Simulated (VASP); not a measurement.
# YPd (Cmcm) in VASP: single point with PBEsol

Aim: the single point of YPd with PBEsol.

All numbers are computed with VASP 6.6.1; they aren't measurements. Logs are shortened: lines on timing, memory, paths and dates and some standing lists are left out, and cuts for length are marked.

### Step 1. The cell of the first run

It takes space group Cmcm (No. 63, orthorhombic). The conventional cell has a = 3.905 Å, b = 11.029 Å, c = 4.703 Å, α = 90.00°, β = 90.00°, γ = 90.00°. Y (site symmetry m2m) has 7 Pd at 3.09 to 3.12 Å and 8 Y at 3.77 to 4.00 Å within 4.1 Å. Within 4.0 Å of Pd (site symmetry m2m) lie 4 Pd at 2.99 to 3.90 Å and 7 Y at 3.09 to 3.12 Å.

### Step 2. Single point, PBEsol (strained)

INCAR

```
ALGO = Fast
EDIFF = 1E-7
ENCUT = 520
GGA = PS
ISIF = 2
ISMEAR = 0
LASPH = True
LCHARG = True
LELF = True
LREAL = False
LVHAR = True
LWAVE = False
NBANDS = 29
NELM = 80
PREC = Accurate
SIGMA = 0.1
```

KPOINTS

```
k-points
0
Gamma
  12 12 10
```

POSCAR

```
YPd
1.0
    1.9524848742     -5.5144167819      0.0000000000
    1.9524848742      5.5144167819      0.0000000000
    0.0000000000      0.0000000000      4.7033430882
Y Pd
2 2
Direct
    0.8666763895      0.1333236105      0.7500000000
    0.1333236105      0.8666763895      0.2500000000
    0.5834396654      0.4165603346      0.7500000000
    0.4165603346      0.5834396654      0.2500000000
```

Potentials or basis: VASP PAW PBE potentials, release 64 (Y_sv, Pd).

The run is started by

```bash
$ cat potpaw_PBE.64/Y_sv/POTCAR potpaw_PBE.64/Pd/POTCAR > POTCAR
$ mpirun -np 1 vasp_std > vasp.out
```

OUTCAR:

```text
EDIFF = 1E-7
   ENCUT = 520
   GGA = PS
   ISIF = 2
   ISMEAR = 0
   LASPH = True
   LREAL = False
   NELM = 80
   PREC = Accurate

 ion  position               nearest neighbor table
   1  0.867  0.133  0.750-   3 3.09   3 3.09   4 3.11   4 3.11   4 3.11   4 3.11   3 3.12   2 3.77
                             2 3.77   2 4.00   2 4.00   2 4.00   2 4.00
   2  0.133  0.867  0.250-   4 3.09   4 3.09   3 3.11   3 3.11   3 3.11   3 3.11   4 3.12   1 3.77
                             1 3.77   1 4.00   1 4.00   1 4.00   1 4.00
   3  0.583  0.417  0.750-   4 2.99   4 2.99   1 3.09   1 3.09   2 3.11   2 3.11   2 3.11   2 3.11
                             1 3.12
   4  0.417  0.583  0.250-   3 2.99   3 2.99   2 3.09   2 3.09   1 3.11   1 3.11   1 3.11   1 3.11
                             2 3.12

  LATTYP: Found a base centered orthorhombic cell.
 ALAT       =     3.9049697484
 B/A-ratio  =     2.8243070432
 C/A-ratio  =     1.2044505825

  Lattice vectors:

 A1 = (   1.9524848742,  -5.5144167819,   0.0000000000)
 A2 = (   1.9524848742,   5.5144167819,   0.0000000000)
 A3 = (   0.0000000000,   0.0000000000,   4.7033430882)

Analysis of symmetry for initial positions (statically):
=====================================================================
 Subroutine PRICEL returns:
 Original cell was already a primitive cell.

 Routine SETGRP: Setting up the symmetry group for a
 base centered orthorhombic supercell.

 Subroutine GETGRP returns: Found  8 space group operations
 (whereof  4 operations were pure point group operations)
 out of a pool of  8 trial point group operations.

The static configuration has the point symmetry C_2h.
 The point group associated with its full space group is D_2h.

Analysis of symmetry for dynamics (positions and initial velocities):
=====================================================================
 Subroutine PRICEL returns:
 Original cell was already a primitive cell.

 Routine SETGRP: Setting up the symmetry group for a
 base centered orthorhombic supercell.

 Subroutine GETGRP returns: Found  8 space group operations
 (whereof  4 operations were pure point group operations)
 out of a pool of  8 trial point group operations.

The dynamic configuration has the point symmetry C_2h.
 The point group associated with its full space group is D_2h.

 Subroutine INISYM returns: Found  8 space group operations
 (whereof  4 operations are pure point group operations),
 and found     1 'primitive' translations

[... 100 lines left out ...]
   EDIFFG = 0.1E-05   stopping-criterion for IOM
   NSW    =      0    number of steps for IOM
   IBRION =     -1    ionic relax: 0-MD 1-quasi-New 2-CG
   NFREE  =      0    steps in history (QN), initial steepest desc. (CG)
   ISIF   =      2    stress and relaxation
   ISYM   =      2    0-nonsym 1-usesym 2-fastsym
   POTIM  = 0.5000    time-step for ionic-motion
   TEBEG  =    0.0;   TEEND  =   0.0 temperature during run
   PSTRESS=    0.0 pullay stress
   NELECT =      42.0000    total number of electrons
   NUPDOWN=      -1.0000    fix difference up-down
   EMIN   =  10.00;   EMAX   =-10.00  energy-range for DOS
   EFERMI =   0.00;   METHOD = LEGACY
   ISMEAR =     0;   SIGMA  =   0.10  broadening in eV -4-tet -1-fermi 0-gaus
   EFERMI_NEDOS =   21; number of points for ismear=-14 and -15
   IALGO  =     68    algorithm
   IMIX   =      4    mixing-type and parameters
     AMIX     =   0.40;   BMIX     =  1.00
     AMIX_MAG =   1.60;   BMIX_MAG =  1.00
  volume/ion in A,a.u.               =      25.32       170.87
  Fermi-wavevector in a.u.,A,eV,Ry     =   1.220815  2.307006 20.277986  1.490390
  Thomas-Fermi vector in A             =   2.356019
   LORBIT       =      0    0 simple, 1 ext, 2 COOP (PROOUT), +10 PAW based schemes
   GGA     = PS    functional components
   LHFCALC =     F    Hartree Fock is set to
   AEXX    =    0.0000 exact exchange contribution
   IVDW    =     0    specifies the selected vdW correction
   LEPSILON=     F    determine dielectric tensor
   LRPA    =     F    only Hartree local field effects (RPA)
 non-spin polarized calculation
 RMM-DIIS sequential band-by-band and
 Gauss-broadening in eV      SIGMA  =   0.10
  energy-cutoff  :      520.00
  volume of cell :      101.28
 maximum number of plane-waves:      2764
 NGX is ok and might be reduce to    48
   NGX = 21   NGY = 21   NGZ = 17

 number of electron      42.0000003 magnetization

 Free energy of the ion-electron system (eV)
  ---------------------------------------------------
  ext. energy  EPLUGINS =         0.00000000
  ---------------------------------------------------
  free energy    TOTEN  =       -28.58356234 eV

  energy without entropy =      -28.56842114  energy(sigma->0) =      -28.57599174

 E-fermi :   4.6467     XC(G=0): -10.4330

 val. band max:        4.6455033907   @ k =   0.3333   0.2500   0.3000
 cond. band min:       4.6510451197   @ k =   0.5000   0.0833   0.0000
 fundamental gap:      0.0055417290
 Fermi energy:         4.6466586822

 k-point     1 :       0.0000    0.0000    0.0000
  band No.  band energies     occupation
      1     -38.3406      2.00000
      2     -38.3189      2.00000
      3     -18.4043      2.00000
      4     -18.3469      2.00000
      5     -18.2369      2.00000
      6     -18.2295      2.00000
[... 757 lines left out ...]
     28       7.7722      0.00000
     29       7.9956      0.00000

 [... further k-points ...]

------------------------ aborting loop because EDIFF is reached ----------------------------------------

  FORCE on cell =-STRESS in cart. coord.  units (eV):
  Direction    XX          YY          ZZ          XY          YZ          ZX
  --------------------------------------------------------------------------------------
  -------------------------------------------------------------------------------------
  Total       -6.3850570     -6.9224116     -6.7583219      0.0000000      0.0000000      0.0000000
  in kB     -101.0069921   -109.5075548   -106.9117741      0.0000000      0.0000000      0.0000000
  external PRESSURE =    -105.8087737 kB  Pullay stress =       0.0000000 kB

 VOLUME and BASIS-vectors are now :
 -----------------------------------------------------------------------------
  energy-cutoff  :      520.00
  volume of cell :      101.28
      direct lattice vectors                 reciprocal lattice vectors
     1.952484874 -5.514416782  0.000000000     0.256083930 -0.090671420  0.000000000
     1.952484874  5.514416782  0.000000000     0.256083930  0.090671420  0.000000000
     0.000000000  0.000000000  4.703343088     0.000000000  0.000000000  0.212614726

 POSITION                                       TOTAL-FORCE (eV/Angst)
 -----------------------------------------------------------------------------------
      1.95248     -4.04401      3.52751         0.000000     -0.023739      0.000000
      1.95248      4.04401      1.17584         0.000000      0.023739      0.000000
      1.95248     -0.92024      3.52751         0.000000      0.142773      0.000000
      1.95248      0.92024      1.17584         0.000000     -0.142773     -0.000000
 -----------------------------------------------------------------------------------
    total drift:                                0.000000      0.000000      0.000000

  FREE ENERGIE OF THE ION-ELECTRON SYSTEM (eV)
  ---------------------------------------------------
  free  energy   TOTEN  =       -28.5835623383 eV

  energy  without entropy=      -28.5684211364  energy(sigma->0) =      -28.57599174
```

Run time: 43 min. Hardware: 1 thread of Intel Xeon Platinum 8488C (Sapphire Rapids), shared host; peak memory 0.83 GiB.

What came out:

- Free energy: -28.5836 eV
- Pressure: -10.6 GPa
- Largest force: 0.143 eV/Å
- Band gap on the k mesh: zero (bands 21 and 22 overlap by 1.64 eV)

Forces in eV/Å, atoms in the order of the input:
```
Y    0.000 -0.024  0.000
Y    0.000  0.024  0.000
Pd   0.000  0.143  0.000
Pd   0.000 -0.143  0.000
```

Caveat: the cell differs from its parent crystal (strained); the cell stands under tension; the PAW data sets were made with another functional, which shifts forces and pressure a little.
